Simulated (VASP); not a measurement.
# LiPb (Pm-3m) in VASP: notebook

Runs on LiPb. Level: r2SCAN. Tasks: single point, relaxation of cell and atoms.

Program: VASP 6.6.1. These are calculated values, not measurements. Logs are shortened: lines on timing, memory, paths and dates and some standing lists are left out, and cuts for length are marked.

**1. The cell of the first run**

Symmetry: Pm-3m, No. 221, cubic system. The conventional cell has a = 3.545 Å, b = 3.545 Å, c = 3.545 Å, α = 90.00°, β = 90.00°, γ = 90.00°. Within 4.0 Å of Li (site symmetry m-3m) lie 8 Pb at 3.07 Å and 6 Li at 3.55 Å. Within 4.0 Å of Pb (site symmetry m-3m) lie 8 Li at 3.07 Å and 6 Pb at 3.55 Å.

**2. Single point, r2SCAN**

POSCAR

```
LiPb
1.0
    3.5450094284      0.0000000000      0.0000000000
    0.0000000000      3.5450094284      0.0000000000
    0.0000000000      0.0000000000      3.5450094284
Li Pb
1 1
Direct
    0.5000000000      0.5000000000      0.5000000000
    0.0000000000      0.0000000000      0.0000000000
```

INCAR.step1

```
PREC = Accurate ; ENCUT = 520
ISMEAR = 0 ; SIGMA = 0.1
LREAL = False ; LASPH = True
NELM = 100 ; NBANDS = 16
GGA = PE ; ALGO = Normal
EDIFF = 1E-4 ; LWAVE = True
LCHARG = False
```

INCAR.step2

```
PREC = Accurate ; ENCUT = 520
EDIFF = 1E-6 ; ISMEAR = 0
SIGMA = 0.1 ; LREAL = False
LASPH = True ; NELM = 100
ALGO = Normal ; ISIF = 2
LWAVE = False ; LCHARG = True
METAGGA = R2SCAN ; LMIXTAU = True
LELF = True ; LVHAR = True
NBANDS = 16 ; ISTART = 1
```

KPOINTS

```
regular mesh
0
Gamma
  12 12 12
```

Potentials or basis: VASP PAW PBE potentials, release 64 (Li_sv, Pb_d).

Command:

```bash
cat potpaw_PBE.64/Li_sv/POTCAR potpaw_PBE.64/Pb_d/POTCAR > POTCAR
cp INCAR.step1 INCAR
mpirun -np 1 vasp_std > vasp.out
cp INCAR.step2 INCAR
mpirun -np 1 vasp_std > vasp.out
```

OUTCAR:

```text
PREC = Accurate
   ENCUT = 520
   EDIFF = 1E-6
   ISMEAR = 0
   LREAL = False
   LASPH = True
   NELM = 100
   ISIF = 2
   METAGGA = R2SCAN
   ISTART = 1

 ion  position               nearest neighbor table
   1  0.500  0.500  0.500-   2 3.07   2 3.07   2 3.07   2 3.07   2 3.07   2 3.07   2 3.07   2 3.07

   2  0.000  0.000  0.000-   1 3.07   1 3.07   1 3.07   1 3.07   1 3.07   1 3.07   1 3.07   1 3.07

  LATTYP: Found a simple cubic cell.
 ALAT       =     3.5450094284

  Lattice vectors:

 A1 = (   3.5450094284,   0.0000000000,   0.0000000000)
 A2 = (   0.0000000000,   3.5450094284,   0.0000000000)
 A3 = (   0.0000000000,   0.0000000000,   3.5450094284)

Analysis of symmetry for initial positions (statically):
=====================================================================
 Subroutine PRICEL returns:
 Original cell was already a primitive cell.

 Routine SETGRP: Setting up the symmetry group for a
 simple cubic supercell.

 Subroutine GETGRP returns: Found 48 space group operations
 (whereof 48 operations were pure point group operations)
 out of a pool of 48 trial point group operations.

The static configuration has the point symmetry O_h .

Analysis of symmetry for dynamics (positions and initial velocities):
=====================================================================
 Subroutine PRICEL returns:
 Original cell was already a primitive cell.

 Routine SETGRP: Setting up the symmetry group for a
 simple cubic supercell.

 Subroutine GETGRP returns: Found 48 space group operations
 (whereof 48 operations were pure point group operations)
 out of a pool of 48 trial point group operations.

The dynamic configuration has the point symmetry O_h .

 Subroutine INISYM returns: Found 48 space group operations
 (whereof 48 operations are pure point group operations),
 and found     1 'primitive' translations

----------------------------------------------------------------------------------------

                                     Primitive cell

  volume of cell :      44.5505

  direct lattice vectors                    reciprocal lattice vectors
     3.545009428  0.000000000  0.000000000     0.282086697  0.000000000  0.000000000
     0.000000000  3.545009428  0.000000000     0.000000000  0.282086697  0.000000000
     0.000000000  0.000000000  3.545009428     0.000000000  0.000000000  0.282086697

  length of vectors
     3.545009428  3.545009428  3.545009428     0.282086697  0.282086697  0.282086697

[... 80 lines left out ...]
   EDIFF  = 0.1E-05   stopping-criterion for ELM
   LREAL  =      F    real-space projection
   EDIFFG = 0.1E-04   stopping-criterion for IOM
   NSW    =      0    number of steps for IOM
   IBRION =     -1    ionic relax: 0-MD 1-quasi-New 2-CG
   NFREE  =      0    steps in history (QN), initial steepest desc. (CG)
   ISIF   =      2    stress and relaxation
   ISYM   =      2    0-nonsym 1-usesym 2-fastsym
   POTIM  = 0.5000    time-step for ionic-motion
   TEBEG  =    0.0;   TEEND  =   0.0 temperature during run
   PSTRESS=    0.0 pullay stress
   NELECT =      17.0000    total number of electrons
   NUPDOWN=      -1.0000    fix difference up-down
   EMIN   =  10.00;   EMAX   =-10.00  energy-range for DOS
   EFERMI =   0.00;   METHOD = LEGACY
   ISMEAR =     0;   SIGMA  =   0.10  broadening in eV -4-tet -1-fermi 0-gaus
   EFERMI_NEDOS =   21; number of points for ismear=-14 and -15
   IALGO  =     38    algorithm
   IMIX   =      4    mixing-type and parameters
     AMIX     =   0.40;   BMIX     =  1.00
     AMIX_MAG =   1.60;   BMIX_MAG =  1.00
  volume/ion in A,a.u.               =      22.28       150.32
  Fermi-wavevector in a.u.,A,eV,Ry     =   1.187427  2.243912 19.183996  1.409984
  Thomas-Fermi vector in A             =   2.323579
   LORBIT       =      0    0 simple, 1 ext, 2 COOP (PROOUT), +10 PAW based schemes
   METAGGA = R2SCAN    functional components
   LHFCALC =     F    Hartree Fock is set to
   AEXX    =    0.0000 exact exchange contribution
   IVDW    =     0    specifies the selected vdW correction
   LEPSILON=     F    determine dielectric tensor
   LRPA    =     F    only Hartree local field effects (RPA)
 non-spin polarized calculation
 Gauss-broadening in eV      SIGMA  =   0.10
  energy-cutoff  :      520.00
  volume of cell :       44.55
 maximum number of plane-waves:      1222
 NGX is ok and might be reduce to    28
   NGX = 13   NGY = 13   NGZ = 13

 number of electron      17.0000013 magnetization

 Free energy of the ion-electron system (eV)
  ---------------------------------------------------
  ext. energy  EPLUGINS =         0.00000000
  ---------------------------------------------------
  free energy    TOTEN  =       -59.32018374 eV

  energy without entropy =      -59.31710940  energy(sigma->0) =      -59.31864657

 E-fermi :   5.5097     XC(G=0): -10.1622

 val. band max:        5.4997967441   @ k =   0.1667   0.0000   0.0000
 cond. band min:       5.5774349629   @ k =   0.1667   0.0833   0.0000
 fundamental gap:      0.0776382188
 Fermi energy:         5.5097177128

 k-point     1 :       0.0000    0.0000    0.0000
  band No.  band energies     occupation
      1     -43.0618      2.00000
      2     -12.0201      2.00000
      3     -12.0201      2.00000
      4     -11.7572      2.00000
      5     -11.7572      2.00000
      6     -11.7572      2.00000
[... 433 lines left out ...]
      3     -11.9127      2.00000
      4     -11.8275      2.00000
      5     -11.8108      2.00000
      6     -11.6905      2.00000
[... 8 lines left out ...]
     15      18.5388      0.00000
     16      18.6401      0.00000

 [... further k-points ...]

------------------------ aborting loop because EDIFF is reached ----------------------------------------

  FORCE on cell =-STRESS in cart. coord.  units (eV):
  Direction    XX          YY          ZZ          XY          YZ          ZX
  --------------------------------------------------------------------------------------
  -------------------------------------------------------------------------------------
  Total       -0.0468386     -0.0468386     -0.0468386     -0.0000000     -0.0000000      0.0000000
  in kB       -1.6844656     -1.6844656     -1.6844656     -0.0000000     -0.0000000      0.0000000
  external PRESSURE =      -1.6844656 kB  Pullay stress =       0.0000000 kB

 VOLUME and BASIS-vectors are now :
 -----------------------------------------------------------------------------
  energy-cutoff  :      520.00
  volume of cell :       44.55
      direct lattice vectors                 reciprocal lattice vectors
     3.545009428  0.000000000  0.000000000     0.282086697  0.000000000  0.000000000
     0.000000000  3.545009428  0.000000000     0.000000000  0.282086697  0.000000000
     0.000000000  0.000000000  3.545009428     0.000000000  0.000000000  0.282086697

 POSITION                                       TOTAL-FORCE (eV/Angst)
 -----------------------------------------------------------------------------------
      1.77250      1.77250      1.77250         0.000000      0.000000      0.000000
      0.00000      0.00000      0.00000         0.000000      0.000000      0.000000
 -----------------------------------------------------------------------------------
    total drift:                                0.000000      0.000000      0.000000

  FREE ENERGIE OF THE ION-ELECTRON SYSTEM (eV)
  ---------------------------------------------------
  free  energy   TOTEN  =       -59.3201837447 eV

  energy  without entropy=      -59.3171093980  energy(sigma->0) =      -59.31864657
```

OUTCAR.step1:

```text
PREC = Accurate
   ENCUT = 520
   ISMEAR = 0
   LREAL = False
   LASPH = True
[... 679 lines left out ...]
      1.77250      1.77250      1.77250         0.000000      0.000000      0.000000
      0.00000      0.00000      0.00000         0.000000      0.000000      0.000000
 -----------------------------------------------------------------------------------
    total drift:                                0.000000      0.000000      0.000000

  FREE ENERGIE OF THE ION-ELECTRON SYSTEM (eV)
  ---------------------------------------------------
  free  energy   TOTEN  =        -6.0128521859 eV

  energy  without entropy=       -6.0086262137  energy(sigma->0) =       -6.01073920
```

It took 1.9 min on 1 thread of AMD EPYC 9R45 (Zen 5), shared host; peak memory 0.18 GiB.

Results:

- Free energy: -59.3202 eV
- Band gap on the k mesh: zero (an odd number of electrons rules out a gap without spin polarisation)

Caveat: the cutoff is under 1.25 times the usual one of these potentials, so pressure, stress and relaxed cells hold a basis-set (Pulay) error; the PAW data sets were made with another functional, which shifts forces and pressure a little; spin-orbit coupling is left out, which moves the levels of the heavy elements.

**3. Relaxation of cell and atoms, r2SCAN**

This run uses another cell than the first one, of 21.84 Å³/atom.

POSCAR

```
LiPb
1.0
    3.5220000000      0.0000000000      0.0000000000
    0.0000000000      3.5220000000      0.0000000000
    0.0000000000      0.0000000000      3.5220000000
Li Pb
1 1
Direct
    0.5000000000      0.5000000000      0.5000000000
    0.0000000000      0.0000000000      0.0000000000
```

INCAR.step1

```
SYSTEM = LiPb
PREC     = Accurate       ! precision mode
ENCUT    = 600            ! plane-wave cutoff, eV
ISMEAR   = 0              ! smearing method
SIGMA    = 0.1            ! smearing width, eV
LREAL    = .False.        ! projectors in reciprocal space
LASPH    = .True.         ! aspherical terms in the spheres
NELM     = 100            ! most SCF steps
GGA      = PE             ! functional
ALGO     = Normal         ! electronic algorithm
EDIFF    = 1E-4           ! SCF threshold, eV
LWAVE    = .True.         ! write WAVECAR
LCHARG   = .False.        ! write CHGCAR
```

INCAR.step2

```
SYSTEM = LiPb
PREC     = Accurate       ! precision mode
ENCUT    = 600            ! plane-wave cutoff, eV
EDIFF    = 1E-7           ! SCF threshold, eV
ISMEAR   = 0              ! smearing method
SIGMA    = 0.1            ! smearing width, eV
LREAL    = .False.        ! projectors in reciprocal space
LASPH    = .True.         ! aspherical terms in the spheres
NELM     = 100            ! most SCF steps
ALGO     = Normal         ! electronic algorithm
ISIF     = 3              ! what is computed and relaxed
LWAVE    = .False.        ! write WAVECAR
LCHARG   = .False.        ! write CHGCAR
METAGGA  = R2SCAN         ! meta-GGA
LMIXTAU  = .True.       
IBRION   = 2              ! ionic algorithm
NSW      = 100            ! ionic steps
EDIFFG   = -0.005         ! ionic threshold
ISTART   = 1
```

KPOINTS

```
Automatic mesh
0
Gamma
  12 12 12
  0 0 0
```

Potentials or basis: VASP PAW PBE potentials, release 64 (Li_sv, Pb_d).

Command:

```bash
cat potpaw_PBE.64/Li_sv/POTCAR potpaw_PBE.64/Pb_d/POTCAR > POTCAR
cp INCAR.step1 INCAR
mpirun -np 1 vasp_std > vasp.out
cp INCAR.step2 INCAR
mpirun -np 1 vasp_std > vasp.out
```

Run time: 5.3 min. Hardware: 1 thread of AMD EPYC 9R45 (Zen 5), shared host; peak memory 0.18 GiB.

The run converged. Its results:

- Free energy: -59.3212 eV
- Relaxed volume: 22.19 Å³/atom
- Relaxed cell: a = 3.541 Å, b = 3.541 Å, c = 3.541 Å, α = 90.00°, β = 90.00°, γ = 90.00°
- Space group after relaxing (to 0.1 Å): Pm-3m (No. 221)
- Energy gained by relaxing: 0.6 meV/atom
- Ionic steps: 4
- Pressure after relaxing: 0.0 GPa
- Band gap on the k mesh: zero (an odd number of electrons rules out a gap without spin polarisation)

The path:
```
step  energy change (eV)  largest force (eV/Å)  pressure (GPa)  volume (Å³)
   1              0.0000                0.0000            0.54        43.69
   2             -0.0010                0.0000            0.18        44.15
   3             -0.0011                0.0000           -0.09        44.49
   4             -0.0011                0.0000            0.00        44.38
```

Final structure:
```
Li Pb
1.0
     3.54054    0.00000    0.00000
     0.00000    3.54054    0.00000
     0.00000    0.00000    3.54054
Li Pb
1 1
Cartesian
  1.7703 1.7703 1.7703
  0.0000 0.0000 0.0000
```

Levels at points of the mesh, in eV from the Fermi level:
| k point | band 5 | band 6 | band 7 | band 8 | band 9 | band 10 | band 11 | band 12 |
| --- | --- | --- | --- | --- | --- | --- | --- | --- |
| (0.00, 0.00, 0.00) | -17.27 | -17.27 | -11.11 | 2.38 | 2.38 | 2.38 | 6.26 | 6.73 |
| (0.50, 0.00, 0.00) | -17.30 | -17.26 | -9.48 | -4.25 | 4.75 | 4.75 | 6.59 | 7.99 |
| (0.50, 0.50, 0.00) | -17.34 | -17.13 | -7.64 | -3.01 | -3.01 | 2.62 | 6.72 | 9.31 |
| (0.50, 0.50, 0.50) | -17.13 | -17.13 | -5.93 | -0.79 | -0.79 | -0.79 | 2.78 | 2.78 |

Caveat: the cutoff is under 1.25 times the usual one of these potentials, so pressure, stress and relaxed cells hold a basis-set (Pulay) error; the PAW data sets were made with another functional, which shifts forces and pressure a little; spin-orbit coupling is left out, which moves the levels of the heavy elements. Zero-point motion and thermal expansion aren't in these numbers.

The gap in the log of VASP goes by the Fermi energy; the results here count the filled bands.